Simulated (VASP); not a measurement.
# SrMg (Pm-3m) in VASP: a series of runs

The runs below take SrMg through single point, relaxation of cell and atoms, with r2SCAN.

Everything below comes from runs of VASP 6.6.1. Logs are shortened: lines on timing, memory, paths and dates and some standing lists are left out, and cuts for length are marked.

### Step 1. The cell of the first run

It takes space group Pm-3m (No. 221, cubic). The conventional cell has a = 4.209 Å, b = 4.209 Å, c = 4.209 Å, α = 90.00°, β = 90.00°, γ = 90.00°. Sr (site symmetry m-3m) has 8 Mg at 3.64 Å and 6 Sr at 4.21 Å within 4.8 Å. Mg (site symmetry m-3m) has 8 Sr at 3.64 Å and 6 Mg at 4.21 Å within 4.8 Å.

### Step 2. Single point, r2SCAN

POSCAR reads:

```
SrMg
1.0
    4.2085208575      0.0000000000      0.0000000000
    0.0000000000      4.2085208575      0.0000000000
    0.0000000000      0.0000000000      4.2085208575
Sr Mg
1 1
Direct
    0.5000000000      0.5000000000      0.5000000000
    0.0000000000      0.0000000000      0.0000000000
```

INCAR.step1 reads:

```
PREC = Accurate
ENCUT = 660
ISMEAR = -1
SIGMA = 0.1
LREAL = False
LASPH = True
NELM = 120
NBANDS = 13
GGA = PE
ALGO = Normal
EDIFF = 1E-5
LWAVE = True
LCHARG = False
GGA_COMPAT = False
```

INCAR.step2 reads:

```
PREC = Accurate
ENCUT = 660
EDIFF = 1E-6
ISMEAR = -1
SIGMA = 0.1
LREAL = False
LASPH = True
NELM = 120
ALGO = Normal
ISIF = 2
LWAVE = False
LCHARG = False
METAGGA = R2SCAN
LMIXTAU = True
NBANDS = 13
ISTART = 1
GGA_COMPAT = False
```

KPOINTS reads:

```
regular mesh
0
Gamma
  4 4 4
```

Potentials or basis: VASP PAW PBE potentials, release 64 (Sr_sv, Mg).

The run is started by

```console
cat potpaw_PBE.64/Sr_sv/POTCAR potpaw_PBE.64/Mg/POTCAR > POTCAR
cp INCAR.step1 INCAR
mpirun -np 1 vasp_std > vasp.out
cp INCAR.step2 INCAR
mpirun -np 1 vasp_std > vasp.out
```

OUTCAR:

```text
PREC = Accurate
   ENCUT = 660
   EDIFF = 1E-6
   ISMEAR = -1
   LREAL = False
   LASPH = True
   NELM = 120
   ISIF = 2
   METAGGA = R2SCAN
   ISTART = 1

 ion  position               nearest neighbor table
   1  0.500  0.500  0.500-   2 3.64   2 3.64   2 3.64   2 3.64   2 3.64   2 3.64   2 3.64   2 3.64

   2  0.000  0.000  0.000-   1 3.64   1 3.64   1 3.64   1 3.64   1 3.64   1 3.64   1 3.64   1 3.64

  LATTYP: Found a simple cubic cell.
 ALAT       =     4.2085208575

  Lattice vectors:

 A1 = (   4.2085208575,   0.0000000000,   0.0000000000)
 A2 = (   0.0000000000,   4.2085208575,   0.0000000000)
 A3 = (   0.0000000000,   0.0000000000,   4.2085208575)

Analysis of symmetry for initial positions (statically):
=====================================================================
 Subroutine PRICEL returns:
 Original cell was already a primitive cell.

 Routine SETGRP: Setting up the symmetry group for a
 simple cubic supercell.

 Subroutine GETGRP returns: Found 48 space group operations
 (whereof 48 operations were pure point group operations)
 out of a pool of 48 trial point group operations.

The static configuration has the point symmetry O_h .

Analysis of symmetry for dynamics (positions and initial velocities):
=====================================================================
 Subroutine PRICEL returns:
 Original cell was already a primitive cell.

 Routine SETGRP: Setting up the symmetry group for a
 simple cubic supercell.

 Subroutine GETGRP returns: Found 48 space group operations
 (whereof 48 operations were pure point group operations)
 out of a pool of 48 trial point group operations.

The dynamic configuration has the point symmetry O_h .

 Subroutine INISYM returns: Found 48 space group operations
 (whereof 48 operations are pure point group operations),
 and found     1 'primitive' translations

----------------------------------------------------------------------------------------

                                     Primitive cell

  volume of cell :      74.5398

  direct lattice vectors                    reciprocal lattice vectors
     4.208520857  0.000000000  0.000000000     0.237613174  0.000000000  0.000000000
     0.000000000  4.208520857  0.000000000     0.000000000  0.237613174  0.000000000
     0.000000000  0.000000000  4.208520857     0.000000000  0.000000000  0.237613174

  length of vectors
     4.208520857  4.208520857  4.208520857     0.237613174  0.237613174  0.237613174

  position of ions in fractional coordinates (direct lattice)
     0.500000000  0.500000000  0.500000000
     0.000000000  0.000000000  0.000000000

  ion indices of the primitive-cell ions
   primitive index   ion index
                 1           1
                 2           2

----------------------------------------------------------------------------------------

 KPOINTS: regular mesh

Automatic generation of k-mesh.
 Grid dimensions read from file:
 generate k-points for:    4    4    4

 Generating k-lattice:

  Cartesian coordinates                     Fractional coordinates (reciprocal lattice)
     0.059403294  0.000000000  0.000000000     0.250000000  0.000000000  0.000000000
     0.000000000  0.059403294  0.000000000     0.000000000  0.250000000  0.000000000
     0.000000000  0.000000000  0.059403294     0.000000000  0.000000000  0.250000000

  Length of vectors
     0.059403294  0.059403294  0.059403294

  Shift w.r.t. Gamma in fractional coordinates (k-lattice)
     0.000000000  0.000000000  0.000000000

 Subroutine IBZKPT returns following result:
 ===========================================

 Found     10 irreducible k-points:

 Following reciprocal coordinates:
            Coordinates               Weight
  0.000000  0.000000  0.000000      1.000000
  0.250000  0.000000  0.000000      6.000000
  0.500000  0.000000  0.000000      3.000000
  0.250000  0.250000  0.000000     12.000000
  0.500000  0.250000  0.000000     12.000000
  0.500000  0.500000  0.000000      3.000000
  0.250000  0.250000  0.250000      8.000000
  0.500000  0.250000  0.250000     12.000000
  0.500000  0.500000  0.250000      6.000000
  0.500000  0.500000  0.500000      1.000000
   k-points           NKPTS =     10   k-points in BZ     NKDIM =     10   number of bands    NBANDS=     13
   number of dos      NEDOS =    301   number of ions     NIONS =      2
   total plane-waves  NPLWV =  46656
   dimension x,y,z NGX =    36 NGY =   36 NGZ =   36
   dimension x,y,z NGXF=    72 NGYF=   72 NGZF=   72
   ions per type =               1   1
   NGX,Y,Z   is equivalent  to a cutoff of  14.22, 14.22, 14.22 a.u.
   NGXF,Y,Z  is equivalent  to a cutoff of  28.44, 28.44, 28.44 a.u.
 SYSTEM =  unknown system
   PREC   = accura    normal or accurate (medium, high low for compatibility)
   ISTART =      1    job   : 0-new  1-cont  2-samecut
   ICHARG =      0    charge: 1-file 2-atom 10-const
   ISPIN  =      1    spin polarized calculation?
   LNONCOLLINEAR =      F non collinear calculations
   LSORBIT =      F    spin-orbit coupling
   LASPH  =      T    aspherical Exc in radial PAW
   ENCUT  =  660.0 eV  48.51 Ry    6.96 a.u.   8.82  8.82  8.82*2*pi/ulx,y,z
   NELM   =    120;   NELMIN=  2; NELMDL=  0     # of ELM steps
   EDIFF  = 0.1E-05   stopping-criterion for ELM
   LREAL  =      F    real-space projection
   EDIFFG = 0.1E-04   stopping-criterion for IOM
   NSW    =      0    number of steps for IOM
   IBRION =     -1    ionic relax: 0-MD 1-quasi-New 2-CG
   NFREE  =      0    steps in history (QN), initial steepest desc. (CG)
   ISIF   =      2    stress and relaxation
   ISYM   =      2    0-nonsym 1-usesym 2-fastsym
   POTIM  = 0.5000    time-step for ionic-motion
   TEBEG  =    0.0;   TEEND  =   0.0 temperature during run
   PSTRESS=    0.0 pullay stress
   NELECT =      12.0000    total number of electrons
   NUPDOWN=      -1.0000    fix difference up-down
   EMIN   =  10.00;   EMAX   =-10.00  energy-range for DOS
   EFERMI =   0.00;   METHOD = LEGACY
   ISMEAR =    -1;   SIGMA  =   0.10  broadening in eV -4-tet -1-fermi 0-gaus
   EFERMI_NEDOS =   21; number of points for ismear=-14 and -15
   IALGO  =     38    algorithm
   IMIX   =      4    mixing-type and parameters
     AMIX     =   0.40;   BMIX     =  1.00
     AMIX_MAG =   1.60;   BMIX_MAG =  1.00
  volume/ion in A,a.u.               =      37.27       251.51
  Fermi-wavevector in a.u.,A,eV,Ry     =   0.890579  1.682950 10.791201  0.793131
  Thomas-Fermi vector in A             =   2.012288
   LORBIT       =      0    0 simple, 1 ext, 2 COOP (PROOUT), +10 PAW based schemes
   METAGGA = R2SCAN    functional components
   LHFCALC =     F    Hartree Fock is set to
   AEXX    =    0.0000 exact exchange contribution
   IVDW    =     0    specifies the selected vdW correction
   LEPSILON=     F    determine dielectric tensor
   LRPA    =     F    only Hartree local field effects (RPA)
 non-spin polarized calculation
  energy-cutoff  :      660.00
  volume of cell :       74.54
 maximum number of plane-waves:      2897
 NGX is ok and might be reduce to    36
   NGX = 17   NGY = 17   NGZ = 17

 number of electron      12.0000000 magnetization

 Free energy of the ion-electron system (eV)
  ---------------------------------------------------
  ext. energy  EPLUGINS =         0.00000000
  ---------------------------------------------------
  free energy    TOTEN  =       -19.28318951 eV

  energy without entropy =      -19.20465229  energy(sigma->0) =      -19.24392090

 E-fermi :   1.9848     XC(G=0):  -8.3354

 val. band max:        1.9682975484   @ k =   0.2500   0.2500   0.0000
 cond. band min:       2.1131107871   @ k =   0.2500   0.2500   0.0000
 fundamental gap:      0.1448132387
 Fermi energy:         1.9847898298

 k-point     1 :       0.0000    0.0000    0.0000
  band No.  band energies     occupation
      1     -35.5970      2.00000
      2     -16.9312      2.00000
      3     -16.9312      2.00000
      4     -16.9312      2.00000
      5      -3.1893      2.00000
      6       2.8698      0.00029
      7       2.8698      0.00029
      8       5.6408      0.00000
      9       5.6408      0.00000
     10       5.6408      0.00000
     11       6.7316      0.00000
     12       6.7316      0.00000
     13       6.7316      0.00000

 k-point     2 :       0.2500    0.0000    0.0000
  band No.  band energies     occupation
      1     -35.5939      2.00000
      2     -16.9998      2.00000
      3     -16.9249      2.00000
      4     -16.9249      2.00000
      5      -2.5455      2.00000
      6       1.6451      1.93520
      7       3.2552      0.00001
      8       4.7511      0.00000
      9       4.7511      0.00000
     10       5.8792      0.00000
     11       6.8931      0.00000
     12       7.8551      0.00000
     13       7.8551      0.00000

 k-point     3 :       0.5000    0.0000    0.0000
  band No.  band energies     occupation
      1     -35.5907      2.00000
      2     -17.0670      2.00000
      3     -16.9186      2.00000
      4     -16.9186      2.00000
      5      -1.0417      2.00000
      6      -0.4767      2.00000
      7       3.8233      0.00000
      8       4.2471      0.00000
      9       4.2471      0.00000
     10       7.0331      0.00000
     11       7.0737      0.00000
     12       7.7892      0.00000
     13       9.0609      0.00000
[... 81 lines left out ...]
 k-point     9 :       0.5000    0.5000    0.2500
  band No.  band energies     occupation
      1     -35.5816      2.00000
      2     -17.0380      2.00000
      3     -17.0380      2.00000
      4     -16.9684      2.00000
      5       0.1617      2.00000
      6       1.4738      1.98800
      7       1.4738      1.98800
      8       3.3561      0.00000
      9       4.6721      0.00000
     10       5.0757      0.00000
     11       5.0757      0.00000
     12       8.0471      0.00000
     13       8.2138      0.00000

 k-point    10 :       0.5000    0.5000    0.5000
  band No.  band energies     occupation
      1     -35.5785      2.00000
      2     -17.0291      2.00000
      3     -17.0291      2.00000
      4     -17.0291      2.00000
      5       1.2841      1.99819
      6       1.2841      1.99819
      7       1.2841      1.99819
      8       2.5378      0.00790
      9       5.0381      0.00000
     10       5.0381      0.00000
     11       5.0381      0.00000
     12       8.1067      0.00000
     13       8.1067      0.00000

------------------------ aborting loop because EDIFF is reached ----------------------------------------

  FORCE on cell =-STRESS in cart. coord.  units (eV):
  Direction    XX          YY          ZZ          XY          YZ          ZX
  --------------------------------------------------------------------------------------
  -------------------------------------------------------------------------------------
  Total       -0.0051055     -0.0051055     -0.0051055     -0.0000000      0.0000000     -0.0000000
  in kB       -0.1097382     -0.1097382     -0.1097382     -0.0000000      0.0000000     -0.0000000
  external PRESSURE =      -0.1097382 kB  Pullay stress =       0.0000000 kB

 VOLUME and BASIS-vectors are now :
 -----------------------------------------------------------------------------
  energy-cutoff  :      660.00
  volume of cell :       74.54
      direct lattice vectors                 reciprocal lattice vectors
     4.208520857  0.000000000  0.000000000     0.237613174  0.000000000  0.000000000
     0.000000000  4.208520857  0.000000000     0.000000000  0.237613174  0.000000000
     0.000000000  0.000000000  4.208520857     0.000000000  0.000000000  0.237613174

 POSITION                                       TOTAL-FORCE (eV/Angst)
 -----------------------------------------------------------------------------------
      2.10426      2.10426      2.10426         0.000000      0.000000      0.000000
      0.00000      0.00000      0.00000         0.000000      0.000000      0.000000
 -----------------------------------------------------------------------------------
    total drift:                                0.000000      0.000000      0.000000

  FREE ENERGIE OF THE ION-ELECTRON SYSTEM (eV)
  ---------------------------------------------------
  free  energy   TOTEN  =       -19.2831895101 eV

  energy  without entropy=      -19.2046522851  energy(sigma->0) =      -19.24392090
```

Wall time 60 s (1 thread of Intel Xeon 8259CL, shared host); peak memory 0.23 GiB.

Results:

| Property | Result |
| --- | --- |
| Free energy | -19.2832 eV |
| Pressure | 0.0 GPa |
| Band gap on the k mesh | zero (bands 6 and 7 overlap by 1.59 eV) |

Levels at points of the mesh, in eV from the Fermi level:
| k point | band 4 | band 5 | band 6 | band 7 | band 8 | band 9 |
| --- | --- | --- | --- | --- | --- | --- |
| (0.00, 0.00, 0.00) | -18.92 | -5.17 | 0.89 | 0.89 | 3.66 | 3.66 |
| (0.50, 0.00, 0.00) | -18.90 | -3.03 | -2.46 | 1.84 | 2.26 | 2.26 |
| (0.50, 0.50, 0.00) | -18.89 | -2.35 | -0.32 | -0.32 | 0.38 | 3.20 |
| (0.50, 0.50, 0.50) | -19.01 | -0.70 | -0.70 | -0.70 | 0.55 | 3.05 |

Caveat: the k points lie up to 0.37 Å⁻¹ apart, too coarse for converged energies and pressures of a metal; the PAW data sets were made with another functional, which shifts forces and pressure a little.

### Step 3. Relaxation of cell and atoms, r2SCAN

This run uses another cell than the first one, of 36.79 Å³/atom.

POSCAR reads:

```
SrMg
1.0
    4.1903180000      0.0000000000      0.0000000000
    0.0000000000      4.1903180000      0.0000000000
    0.0000000000      0.0000000000      4.1903180000
Sr Mg
1 1
Direct
    0.5000000000      0.5000000000      0.5000000000
    0.0000000000      0.0000000000      0.0000000000
```

INCAR.step1 reads:

```
SYSTEM = SrMg
PREC = Accurate ; ENCUT = 660
ISMEAR = -1 ; SIGMA = 0.1
LREAL = .FALSE. ; LASPH = .TRUE.
NELM = 120 ; GGA = PE
ALGO = Normal ; EDIFF = 1E-5
LWAVE = .TRUE. ; LCHARG = .FALSE.
GGA_COMPAT = .FALSE. ; IBRION = 2
ISIF = 3 ; EDIFFG = -0.005
NELMIN = 4 ; NSW = 100
```

INCAR.step2 reads:

```
SYSTEM = SrMg
PREC = Accurate ; ENCUT = 660
EDIFF = 1E-7 ; ISMEAR = -1
SIGMA = 0.1 ; LREAL = .FALSE.
LASPH = .TRUE. ; NELM = 120
ALGO = Normal ; ISIF = 3
LWAVE = .FALSE. ; LCHARG = .FALSE.
METAGGA = R2SCAN ; LMIXTAU = .TRUE.
IBRION = 2 ; NSW = 80
EDIFFG = -0.03 ; ISTART = 1
GGA_COMPAT = .FALSE. ; NELMIN = 4
```

KPOINTS reads:

```
regular mesh
0
G
  4 4 4
  0 0 0
```

Potentials or basis: VASP PAW PBE potentials, release 64 (Sr_sv, Mg).

The run is started by

```console
cat potpaw_PBE.64/Sr_sv/POTCAR potpaw_PBE.64/Mg/POTCAR > POTCAR
cp INCAR.step1 INCAR
mpirun -np 1 vasp_std > vasp.out
cp INCAR.step2 INCAR
mpirun -np 1 vasp_std > vasp.out
```

It took 3.6 min on 1 thread of Intel Xeon 8259CL, shared host; peak memory 0.23 GiB.

The run converged. Its results:

* Free energy: -19.2831 eV
* Relaxed volume: 37.12 Å³/atom
* Relaxed cell: a = 4.203 Å, b = 4.203 Å, c = 4.203 Å, α = 90.00°, β = 90.00°, γ = 90.00°
* Space group after relaxing (to 0.1 Å): Pm-3m (No. 221)
* Energy gained by relaxing: 0.4 meV/atom
* Ionic steps: 2
* Pressure after relaxing: 0.1 GPa
* Band gap on the k mesh: zero (bands 6 and 7 overlap by 1.59 eV)

Step by step:
```tsv
step	energy change (eV)	largest force (eV/Å)	pressure (GPa)	volume (Å³)
1	0.0000	0.0000	0.27	73.58
2	-0.0007	0.0000	0.08	74.25
```

Final structure:
```yaml
crystal:
  lattice:
    - [4.20302, 0.00000, 0.00000]
    - [0.00000, 4.20302, 0.00000]
    - [0.00000, 0.00000, 4.20302]
  atoms:
    - { symbol: Sr, position: [0.50000, 0.50000, 0.50000] }
    - { symbol: Mg, position: [0.00000, 0.00000, 0.00000] }
```

Levels at points of the mesh, in eV from the Fermi level:
| k point | band 2 | band 3 | band 4 | band 5 | band 6 | band 7 | band 8 | band 9 | band 10 |
| --- | --- | --- | --- | --- | --- | --- | --- | --- | --- |
| (0.00, 0.00, 0.00) | -18.91 | -18.91 | -18.91 | -5.18 | 0.88 | 0.88 | 3.67 | 3.67 | 3.67 |
| (0.50, 0.00, 0.00) | -19.04 | -18.89 | -18.89 | -3.03 | -2.47 | 1.84 | 2.27 | 2.27 | 5.05 |
| (0.50, 0.50, 0.00) | -19.02 | -19.02 | -18.88 | -2.36 | -0.32 | -0.32 | 0.38 | 3.20 | 3.20 |
| (0.50, 0.50, 0.50) | -19.01 | -19.01 | -19.01 | -0.71 | -0.71 | -0.71 | 0.56 | 3.07 | 3.07 |

Caveat: the k points lie up to 0.37 Å⁻¹ apart in the final cell, too coarse for converged energies and pressures of a metal; the PAW data sets were made with another functional, which shifts forces and pressure a little.
